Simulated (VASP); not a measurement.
Here is a VASP 6.6.1 calculation.

POSCAR

```
FeI2
1.0
    4.0400000000      0.0000000000      0.0000000000
   -2.0200000000      3.4987426313      0.0000000000
    0.0000000000      0.0000000000      6.7500000000
I Fe
2 1
Direct
    0.6666666667      0.3333333333      0.7500000000
    0.3333333333      0.6666666667      0.2500000000
    0.0000000000      0.0000000000      0.0000000000
```

The input INCAR.step1:

```
SYSTEM = FeI2
PREC = Accurate ; ENCUT = 520
EDIFF = 1E-5 ; ISMEAR = -1
SIGMA = 0.05 ; LREAL = .False.
LASPH = .True. ; NELM = 120
ALGO = Normal ; ISIF = 2
LWAVE = .True. ; LCHARG = .False.
ISPIN = 2 ; MAGMOM = 0 0 3
LORBIT = 11 ; LMAXMIX = 4
NBANDS = 22 ; GGA = PE
```

The input INCAR.step2:

```
SYSTEM = FeI2
PREC = Accurate ; ENCUT = 520
EDIFF = 1E-7 ; ISMEAR = -1
SIGMA = 0.05 ; LREAL = .False.
LASPH = .True. ; NELM = 120
ALGO = Normal ; ISIF = 2
LWAVE = .False. ; LCHARG = .False.
ISPIN = 2 ; MAGMOM = 0 0 3
LORBIT = 11 ; LMAXMIX = 4
METAGGA = MBJ ; NBANDS = 22
ISTART = 1
```

KPOINTS

```
regular mesh
0
Gamma
  8 8 4
  0 0 0
```

The input KPOINTS_OPT:

```
path GMKGALHA,LM,KH
20
line-mode
reciprocal
 0.0000000000  0.0000000000  0.0000000000  G
 0.5000000000  0.0000000000  0.0000000000  M

 0.5000000000  0.0000000000  0.0000000000  M
 0.3333333333  0.3333333333  0.0000000000  K

 0.3333333333  0.3333333333  0.0000000000  K
 0.0000000000  0.0000000000  0.0000000000  G

 0.0000000000  0.0000000000  0.0000000000  G
 0.0000000000  0.0000000000  0.5000000000  A

 0.0000000000  0.0000000000  0.5000000000  A
 0.5000000000  0.0000000000  0.5000000000  L

 0.5000000000  0.0000000000  0.5000000000  L
 0.3333333333  0.3333333333  0.5000000000  H

 0.3333333333  0.3333333333  0.5000000000  H
 0.0000000000  0.0000000000  0.5000000000  A

 0.5000000000  0.0000000000  0.5000000000  L
 0.5000000000  0.0000000000  0.0000000000  M

 0.3333333333  0.3333333333  0.0000000000  K
 0.3333333333  0.3333333333  0.5000000000  H
```

Potentials or basis: VASP PAW PBE potentials, release 64 (I, Fe).

Run with:

```sh
$ cat potpaw_PBE.64/I/POTCAR potpaw_PBE.64/Fe/POTCAR > POTCAR
$ cp INCAR.step1 INCAR
$ mpirun -np 1 vasp_std > vasp.out
$ cp INCAR.step2 INCAR
$ mpirun -np 1 vasp_std > vasp.out
```

(1) What does it give for the band gap along the path?

(2) What does it give for the net moment?

Results:

(1) none (metal or under the smearing width).

(2) 4.00 μB per cell.

Caveat: spin-orbit coupling is left out, which moves the levels of the heavy elements; semilocal functionals often make such compounds metallic where correlation or magnetic order opens a gap, which also shifts bond lengths.

The TB-mBJ band structure behind this (3 atoms in its input) took 34 min of wall time on one MPI rank of AMD EPYC 7R43 (Zen 3). The host was shared with other jobs.
